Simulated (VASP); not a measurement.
# Ag5P3H3O12 (a cell with a defect) in VASP: notebook

The runs below take Ag5P3H3O12 (a cell with a defect) through single point, with PBE+D3(BJ).

Everything below comes from runs of VASP 6.6.1. Logs are shortened: lines on timing, memory, paths and dates and some standing lists are left out, and cuts for length are marked.

### Step 1. The cell of the first run

The cell holds a defect, 23 atoms: a = 6.190 Å, b = 6.190 Å, c = 9.015 Å, α = 90.00°, β = 90.00°, γ = 120.00°.

### Step 2. Single point, PBE+D3(BJ)

The input, INCAR:

```
SYSTEM = Ag5P3H3O12
  PREC = Accurate
  ENCUT = 520
  EDIFF = 1E-6
  ISMEAR = -1
  SIGMA = 0.05
  LREAL = Auto
  LASPH = .True.
  NELM = 100
  ALGO = Normal
  ISIF = 2
  LWAVE = .False.
  LCHARG = .False.
  GGA = PE
  IVDW = 12
  NBANDS = 90
```

The input, KPOINTS:

```
Automatic mesh
0
Gamma
  2 2 1
  0 0 0
```

The input, POSCAR:

```
Ag5P3H3O12
1.0
    6.1900000000      0.0000000000      0.0000000000
   -3.0950000000      5.3606970000      0.0000000000
    0.0000000000      0.0000000000      9.0150000000
Ag H P O
5 3 3 12
Direct
    0.9311064277      0.0834406421      0.3344536883
    0.9222514549      0.8354883703      0.6734331669
    0.1730799440      0.0870968831      0.0005546312
    0.2057375372      0.4064023764      0.6683527454
    0.5820021131      0.7846181196      0.0002995008
    0.6374684222      0.2983940335      0.1743427621
    0.7230318249      0.3819279471      0.5036827510
    0.6390558134      0.3433135654      0.8154520244
    0.5095981032      0.4940588882      0.3355296728
    0.5069303316      0.0112112287      0.6684747643
    0.9729468943      0.4949729485     -0.0071103716
    0.2524900315      0.4189380597      0.4038935108
    0.5791393482      0.8478748193      0.7570160843
    0.1588368234      0.7573828553      0.0774930671
    0.6077993700      0.7562449435      0.2653466445
    0.1448670400      0.4081185711      0.9067332224
    0.2517659131      0.8834672059      0.5965280089
    0.4564084850      0.2784712510      0.2217859124
    0.7300985077      0.2158674516      0.5578480311
    0.8071213582      0.5308824580      0.8877426511
    0.7106571122      0.5417019466      0.4455684969
    0.8178367462      0.2829109722      0.1144536883
    0.4635586600      0.2020446222      0.7740099834
```

Potentials or basis: VASP PAW PBE potentials, release 64 (Ag, H, P, O).

On the command line:

```console
$ cat potpaw_PBE.64/Ag/POTCAR potpaw_PBE.64/H/POTCAR potpaw_PBE.64/P/POTCAR potpaw_PBE.64/O/POTCAR > POTCAR
$ mpirun -np 1 vasp_std > vasp.out
```

OUTCAR:

```text
SYSTEM = Ag5P3H3O12
   PREC = Accurate
   ENCUT = 520
   EDIFF = 1E-6
   ISMEAR = -1
   LREAL = Auto
   LASPH = .True.
   NELM = 100
   ISIF = 2
   GGA = PE
   IVDW = 12
 IVDW          = 12

 ion  position               nearest neighbor table
   1  0.931  0.083  0.334-  15 2.11  12 2.13  22 2.61  19 2.70   9 3.19   9 3.26   3 3.36   2 3.41
                             4 3.54
   2  0.922  0.835  0.673-  17 2.03  13 2.29  20 2.54  21 2.62   4 3.06  10 3.22  10 3.25   3 3.33
                             1 3.41   5 3.54
   3  0.173  0.087  0.001-  14 2.12  16 2.25  18 2.53  23 2.58   5 3.17  11 3.23   2 3.33   1 3.36
                             4 3.54
   4  0.206  0.406  0.668-  16 2.18  12 2.40  23 2.66  13 2.67  19 2.75   2 3.06  10 3.24   3 3.54
                             1 3.54
   5  0.582  0.785  0.000-  13 2.23  15 2.41  14 2.63  16 2.68  20 2.76   3 3.17  11 3.27   2 3.54

   6  0.637  0.298  0.174-  18 1.15  22 1.29
   7  0.723  0.382  0.504-  21 1.16  19 1.16
   8  0.639  0.343  0.815-  23 1.07  20 1.28
   9  0.510  0.494  0.336-  21 1.50  12 1.55  15 1.55  18 1.58   1 3.19   1 3.26
  10  0.507  0.011  0.668-  17 1.51  13 1.52  23 1.64  19 1.66   2 3.22   4 3.24   2 3.25
  11  0.973  0.495  0.993-  20 1.49  22 1.61  16 1.61  14 1.64   3 3.23   5 3.27
  12  0.252  0.419  0.404-   9 1.55   1 2.13   4 2.40
  13  0.579  0.848  0.757-  10 1.52   5 2.23   2 2.29   4 2.67
  14  0.159  0.757  0.077-  11 1.64   3 2.12   5 2.63
  15  0.608  0.756  0.265-   9 1.55   1 2.11   5 2.41
  16  0.145  0.408  0.907-  11 1.61   4 2.18   3 2.25   5 2.68
  17  0.252  0.883  0.597-  10 1.51   2 2.03
  18  0.456  0.278  0.222-   6 1.15   9 1.58   3 2.53
  19  0.730  0.216  0.558-   7 1.16  10 1.66   1 2.70   4 2.75
  20  0.807  0.531  0.888-   8 1.28  11 1.49   2 2.54   5 2.76
  21  0.711  0.542  0.446-   7 1.16   9 1.50   2 2.62
  22  0.818  0.283  0.114-   6 1.29  11 1.61   1 2.61
  23  0.464  0.202  0.774-   8 1.07  10 1.64   3 2.58   4 2.66

  LATTYP: Found a hexagonal cell.
 ALAT       =     6.1900000000
 C/A-ratio  =     1.4563812601

  Lattice vectors:

 A1 = (   6.1900000000,   0.0000000000,   0.0000000000)
 A2 = (  -3.0950000000,   5.3606970000,   0.0000000000)
 A3 = (   0.0000000000,   0.0000000000,   9.0150000000)

Analysis of symmetry for initial positions (statically):
=====================================================================
 Subroutine PRICEL returns:
 Original cell was already a primitive cell.

 Routine SETGRP: Setting up the symmetry group for a
 hexagonal supercell.

 Subroutine GETGRP returns: Found  1 space group operations
 (whereof  1 operations were pure point group operations)
 out of a pool of 24 trial point group operations.

The static configuration has the point symmetry C_1 .

Analysis of symmetry for dynamics (positions and initial velocities):
=====================================================================
 Subroutine PRICEL returns:
 Original cell was already a primitive cell.

 Routine SETGRP: Setting up the symmetry group for a
 hexagonal supercell.

 Subroutine GETGRP returns: Found  1 space group operations
 (whereof  1 operations were pure point group operations)
 out of a pool of 24 trial point group operations.

The dynamic configuration has the point symmetry C_1 .

 Subroutine INISYM returns: Found  1 space group operations
 (whereof  1 operations are pure point group operations),
 and found     1 'primitive' translations

----------------------------------------------------------------------------------------

                                     Primitive cell

  volume of cell :     299.1422

  direct lattice vectors                    reciprocal lattice vectors
     6.190000000  0.000000000  0.000000000     0.161550889  0.093271453  0.000000000
    -3.095000000  5.360697000  0.000000000     0.000000000  0.186542907  0.000000000
     0.000000000  0.000000000  9.015000000     0.000000000  0.000000000  0.110926234

  length of vectors
     6.190000000  6.189999784  9.015000000     0.186542900  0.186542907  0.110926234

  position of ions in fractional coordinates (direct lattice)
     0.931106428  0.083440642  0.334453688
     0.922251455  0.835488370  0.673433167
     0.173079944  0.087096883  0.000554631
     0.205737537  0.406402376  0.668352745
     0.582002113  0.784618120  0.000299501
     0.637468422  0.298394034  0.174342762
[... 15 lines left out ...]
     0.817836746  0.282910972  0.114453688
     0.463558660  0.202044622  0.774009983

  ion indices of the primitive-cell ions
   primitive index   ion index
                 1           1
                 2           2
                 3           3
                 4           4
                 5           5
                 6           6
[... 15 lines left out ...]
                22          22
                23          23

----------------------------------------------------------------------------------------

 KPOINTS: Automatic mesh

Automatic generation of k-mesh.
 Grid dimensions read from file:
 generate k-points for:    2    2    1

 Generating k-lattice:

  Cartesian coordinates                     Fractional coordinates (reciprocal lattice)
     0.080775444  0.046635727  0.000000000     0.500000000  0.000000000  0.000000000
     0.000000000  0.093271453  0.000000000     0.000000000  0.500000000  0.000000000
     0.000000000  0.000000000  0.110926234     0.000000000  0.000000000  1.000000000

  Length of vectors
     0.093271450  0.093271453  0.110926234

  Shift w.r.t. Gamma in fractional coordinates (k-lattice)
     0.000000000  0.000000000  0.000000000

 Subroutine IBZKPT returns following result:
 ===========================================

 Found      4 irreducible k-points:

 Following reciprocal coordinates:
            Coordinates               Weight
  0.000000  0.000000  0.000000      1.000000
  0.500000  0.000000  0.000000      1.000000
  0.000000  0.500000  0.000000      1.000000
  0.500000  0.500000  0.000000      1.000000
   k-points           NKPTS =      4   k-points in BZ     NKDIM =      4   number of bands    NBANDS=     90
   number of dos      NEDOS =    301   number of ions     NIONS =     23
   total plane-waves  NPLWV = 161280
   dimension x,y,z NGX =    48 NGY =   48 NGZ =   70
   dimension x,y,z NGXF=    96 NGYF=   96 NGZF=  140
   ions per type =               5   3   3  12
   NGX,Y,Z   is equivalent  to a cutoff of  12.89, 12.89, 12.91 a.u.
   NGXF,Y,Z  is equivalent  to a cutoff of  25.78, 25.78, 25.82 a.u.
 SYSTEM =  Ag5P3H3O12
   PREC   = accura    normal or accurate (medium, high low for compatibility)
   ISTART =      0    job   : 0-new  1-cont  2-samecut
   ICHARG =      2    charge: 1-file 2-atom 10-const
   ISPIN  =      1    spin polarized calculation?
   LNONCOLLINEAR =      F non collinear calculations
   LSORBIT =      F    spin-orbit coupling
   LASPH  =      T    aspherical Exc in radial PAW
   ENCUT  =  520.0 eV  38.22 Ry    6.18 a.u.  11.51 11.51 16.76*2*pi/ulx,y,z
   NELM   =    100;   NELMIN=  2; NELMDL= -5     # of ELM steps
   EDIFF  = 0.1E-05   stopping-criterion for ELM
   LREAL  =      T    real-space projection
   EDIFFG = 0.1E-04   stopping-criterion for IOM
   NSW    =      0    number of steps for IOM
   IBRION =     -1    ionic relax: 0-MD 1-quasi-New 2-CG
   NFREE  =      0    steps in history (QN), initial steepest desc. (CG)
   ISIF   =      2    stress and relaxation
   ISYM   =      2    0-nonsym 1-usesym 2-fastsym
   POTIM  = 0.5000    time-step for ionic-motion
   TEBEG  =    0.0;   TEEND  =   0.0 temperature during run
   PSTRESS=    0.0 pullay stress
   NELECT =     145.0000    total number of electrons
   NUPDOWN=      -1.0000    fix difference up-down
   EMIN   =  10.00;   EMAX   =-10.00  energy-range for DOS
   EFERMI =   0.00;   METHOD = LEGACY
   ISMEAR =    -1;   SIGMA  =   0.05  broadening in eV -4-tet -1-fermi 0-gaus
   EFERMI_NEDOS =   21; number of points for ismear=-14 and -15
   IALGO  =     38    algorithm
   IMIX   =      4    mixing-type and parameters
     AMIX     =   0.40;   BMIX     =  1.00
     AMIX_MAG =   1.60;   BMIX_MAG =  1.00
  volume/ion in A,a.u.               =      13.01        87.77
  Fermi-wavevector in a.u.,A,eV,Ry     =   1.285992  2.430173 22.500983  1.653776
  Thomas-Fermi vector in A             =   2.418093
   LORBIT       =      0    0 simple, 1 ext, 2 COOP (PROOUT), +10 PAW based schemes
   GGA     = PE    functional components
   LHFCALC =     F    Hartree Fock is set to
   AEXX    =    0.0000 exact exchange contribution
   IVDW    =    12    specifies the selected vdW correction
   LEPSILON=     F    determine dielectric tensor
   LRPA    =     F    only Hartree local field effects (RPA)
 non-spin polarized calculation
  energy-cutoff  :      520.00
  volume of cell :      299.14
 maximum number of plane-waves:      8061
 NGX is ok and might be reduce to    48
   NGX = 23   NGY = 23   NGZ = 33

 number of electron     145.0000007 magnetization

 Free energy of the ion-electron system (eV)
  ---------------------------------------------------
  ext. energy  EPLUGINS =         0.00000000
  ---------------------------------------------------
  free energy    TOTEN  =      -126.85032507 eV

  energy without entropy =     -126.76538471  energy(sigma->0) =     -126.80785489

 E-fermi :   2.4412     XC(G=0):  -9.6867

 val. band max:        2.4324908808   @ k =   0.5000   0.0000   0.0000
 cond. band min:       2.4931837861   @ k =   0.5000   0.5000   0.0000
 fundamental gap:      0.0606929053
 Fermi energy:         2.4411966572

 k-point     1 :       0.0000    0.0000    0.0000
  band No.  band energies     occupation
      1     -19.1136      2.00000
      2     -18.8708      2.00000
      3     -18.5637      2.00000
      4     -17.2283      2.00000
      5     -17.0003      2.00000
      6     -16.6940      2.00000
[... 76 lines left out ...]
     83       9.8132      0.00000
     84      10.0310      0.00000

 k-point     2 :       0.5000    0.0000    0.0000
  band No.  band energies     occupation
      1     -19.0695      2.00000
      2     -18.8521      2.00000
      3     -18.5812      2.00000
      4     -17.2178      2.00000
      5     -17.0356      2.00000
      6     -16.7291      2.00000
[... 76 lines left out ...]
     83       9.7490      0.00000
     84      10.1381      0.00000

 k-point     3 :       0.0000    0.5000    0.0000
  band No.  band energies     occupation
      1     -19.0624      2.00000
      2     -18.8647      2.00000
      3     -18.5926      2.00000
      4     -17.2356      2.00000
      5     -16.9964      2.00000
      6     -16.6933      2.00000
[... 76 lines left out ...]
     83       9.7900      0.00000
     84       9.8683      0.00000

 k-point     4 :       0.5000    0.5000    0.0000
  band No.  band energies     occupation
      1     -19.0665      2.00000
      2     -18.8729      2.00000
      3     -18.5606      2.00000
      4     -17.2591      2.00000
      5     -17.0330      2.00000
      6     -16.7316      2.00000
[... 76 lines left out ...]
     83       9.7545      0.00000
     84       9.7704      0.00000
 [bands above 84 left out]

------------------------ aborting loop because EDIFF is reached ----------------------------------------

 Edisp (eV)   -4.03217

 E8    (eV) :    -1.4489

  FORCE on cell =-STRESS in cart. coord.  units (eV):
  Direction    XX          YY          ZZ          XY          YZ          ZX
  --------------------------------------------------------------------------------------
  -------------------------------------------------------------------------------------
  Total       2.03522    -4.74990    -1.31759    -0.00638     1.86192     6.71078
  in kB      10.90047   -25.44000    -7.05689    -0.03416     9.97227    35.94228
  external pressure =       -7.20 kB  Pullay stress =        0.00 kB

 VOLUME and BASIS-vectors are now :
 -----------------------------------------------------------------------------
  energy-cutoff  :      520.00
  volume of cell :      299.14
      direct lattice vectors                 reciprocal lattice vectors
     6.190000000  0.000000000  0.000000000     0.161550889  0.093271453  0.000000000
    -3.095000000  5.360697000  0.000000000     0.000000000  0.186542907  0.000000000
     0.000000000  0.000000000  9.015000000     0.000000000  0.000000000  0.110926234

 POSITION                                       TOTAL-FORCE (eV/Angst)
 -----------------------------------------------------------------------------------
      5.50530      0.44730      3.01510        -0.051495      0.046196      0.079485
      3.12290      4.47880      6.07100        -1.127452      0.131461      0.326833
      0.80180      0.46690      0.00500        -0.398959      0.133830     -0.081457
      0.01570      2.17860      6.02520        -0.150494     -0.155374     -0.911566
      1.17420      4.20610      0.00270        -0.029692      0.142551      1.024057
      3.02240      1.59960      1.57170        -0.136889     -0.460044     -0.054926
[... 15 lines left out ...]
      4.18680      1.51660      1.03180         0.337943      1.055012     -1.254228
      2.24410      1.08310      6.97770         0.900972     -0.952682     -0.181703
 -----------------------------------------------------------------------------------
    total drift:                                0.004483      0.013921     -0.007902

  FREE ENERGIE OF THE ION-ELECTRON SYSTEM (eV)
  ---------------------------------------------------
  free  energy   TOTEN  =      -130.8824976888 eV

  energy  without entropy=     -130.7975573269  energy(sigma->0) =     -130.84002751
```

It took 2.2 min on 1 thread of Intel Xeon 6975P-C (Granite Rapids), shared host; peak memory 0.42 GiB.

Results:

* Free energy: -130.8825 eV
* Pressure: -0.7 GPa
* Largest force: 4.616 eV/Å
* Dispersion energy per atom: -0.175 eV

Forces in eV/Å, atoms in the order of the input:
```
Ag  -0.051  0.046  0.079
Ag  -1.127  0.131  0.327
Ag  -0.399  0.134 -0.081
Ag  -0.150 -0.155 -0.912
Ag  -0.030  0.143  1.024
H   -0.137 -0.460 -0.055
H   -0.362 -0.222 -0.087
H   -0.723 -0.098  0.260
P   -1.766  0.359 -1.307
P   -1.937  3.914 -1.314
P    3.101  0.803  3.324
O   -0.145 -0.423  0.872
O    0.997 -0.088 -0.503
O   -0.356 -2.240 -1.307
O   -0.110 -0.015 -1.388
O   -0.805 -0.078  1.003
O    1.459 -1.132 -1.226
O    0.399  0.894  0.159
O    0.660 -3.266  2.060
O   -0.988  1.157 -0.802
O    1.232  0.492  1.310
O    0.338  1.055 -1.254
O    0.901 -0.953 -0.182
```

Stress tensor (GPa, compression positive):
```
 1.09  0.00  3.59
 0.00 -2.54  1.00
 3.59  1.00 -0.71
```

Levels at points of the mesh, in eV from the Fermi level:
```csv
k point,band 71,band 72,band 73,band 74,band 75,band 76
"(0.00, 0.00, 0.00)",-0.28,-0.08,-0.04,1.73,3.79,4.57
"(0.50, 0.00, 0.00)",-0.38,-0.14,-0.01,3.11,3.65,4.16
"(0.00, 0.50, 0.00)",-0.33,-0.15,-0.08,2.99,3.68,4.16
"(0.50, 0.50, 0.00)",-0.42,-0.18,0.05,3.14,4.01,4.17
```

Caveat: the k points lie up to 0.70 Å⁻¹ apart; an odd number of electrons without spin polarisation forces a metal; a magnetic or distorted state may lie lower.

(Part 1 of 3 ends here.)
